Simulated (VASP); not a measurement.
# LaAgSb2: pressure against volume scale, fitted and tested on a withheld row

System: LaAgSb2, 2 La, 2 Ag and 4 Sb in the cell, space group P4/nmm. From the study “LaAgSb2: structure and properties in VASP”.

Method: PBEsol; plane waves and PAW (La, Ag, Sb) (VASP 6.6.1). Settings shared by all rows: PAW datasets (La, Ag, Sb), PAW release PBE 64, 5×5×2 k-mesh, ENCUT 400 eV, ISMEAR 0, SIGMA 0.05 eV. Spin-orbit coupling is left out, and with elements this heavy it would split and shift bands near the Fermi level. The k-sampling is coarse for a metal, so the Fermi level, pressures and the shape of the cell carry errors. Modes at Γ alone can't show that the crystal is stable at other wave vectors. No search among competing phases was made, and a listed structure need not be the one stable at ambient conditions. All values are for a static lattice at zero temperature.

The table, with one value held back:

```tsv
volume scale	pressure (GPa)
0.94	?
0.96	3.419
0.98	1.631
1	0.026
1.02	-1.411
1.04	-2.692
1.06	-3.833
```

**Question.** Fit the rows given and predict the pressure at volume scale = 0.94.

**Law.** The bulk modulus is B = −dP/d ln V, and it changes with volume, so the pressure is fitted as a parabola in u = ln(V/1). In symbols, P = c0 + c1 u + c2 u², with pressure in GPa.

**Fit.** Least squares on 6 rows gives c0 = 0.027769, c1 = -76.0942 and c2 = 169.591.

```tsv
volume scale	u	computed	fit	computed − fit
0.96	-0.040822	3.419	3.4167	0.0023
0.98	-0.020203	1.631	1.6343	-0.0033
1	0	0.026	0.0278	-0.0018
1.02	0.019803	-1.411	-1.4126	0.0016
1.04	0.039221	-2.692	-2.6958	0.0038
1.06	0.058269	-3.833	-3.8304	-0.0026
```

At V = 1, where u = 0, the slope gives B = −dP/d ln V = 76.1 GPa. The fit crosses zero pressure at u = 3.6e-4, V = 1.

Shape and fractional positions are held, so this modulus can lie above that of a cell free to relax.

**Prediction.** At volume scale = 0.94, u = -0.061875, so the law predicts 5.3854 GPa. The computed value is 5.407 GPa, 0.0216 above the prediction (0.4 % of it). The row lies beyond the fitted rows, so this is an extrapolation. The miss is 8 times the rms residual of the fit, 0.0027.

Measured cost of this study's runs, whether or not they are used above (VASP, SCF, PBEsol, LaAgSb2, 8 atoms, k-mesh 5×5×2, cutoff 400 eV): 6 runs, 11 to 14 s each, on 4 MPI ranks of Intel Xeon 6975P-C (Granite Rapids), shared host.

[Lines on the potential files, build, host, timing and source positions are cut from VASP's logs without a mark.]

[Logs are printed without paths, hosts, clocks, repeated set-up lines and the standing remarks that a program may print on its own settings, such as how far it seeks lower states.]

[Hosts, paths, dates, database ids (printed as entryN), source tags and the programs' standing remarks are cut or masked in the printed files.]

[A measured line is paired with the nearest computed mode of its activity, which favours agreement.]

[In band tables of VASP the shares of atoms and orbitals are scaled to a sum of 1 inside the atoms' spheres.]
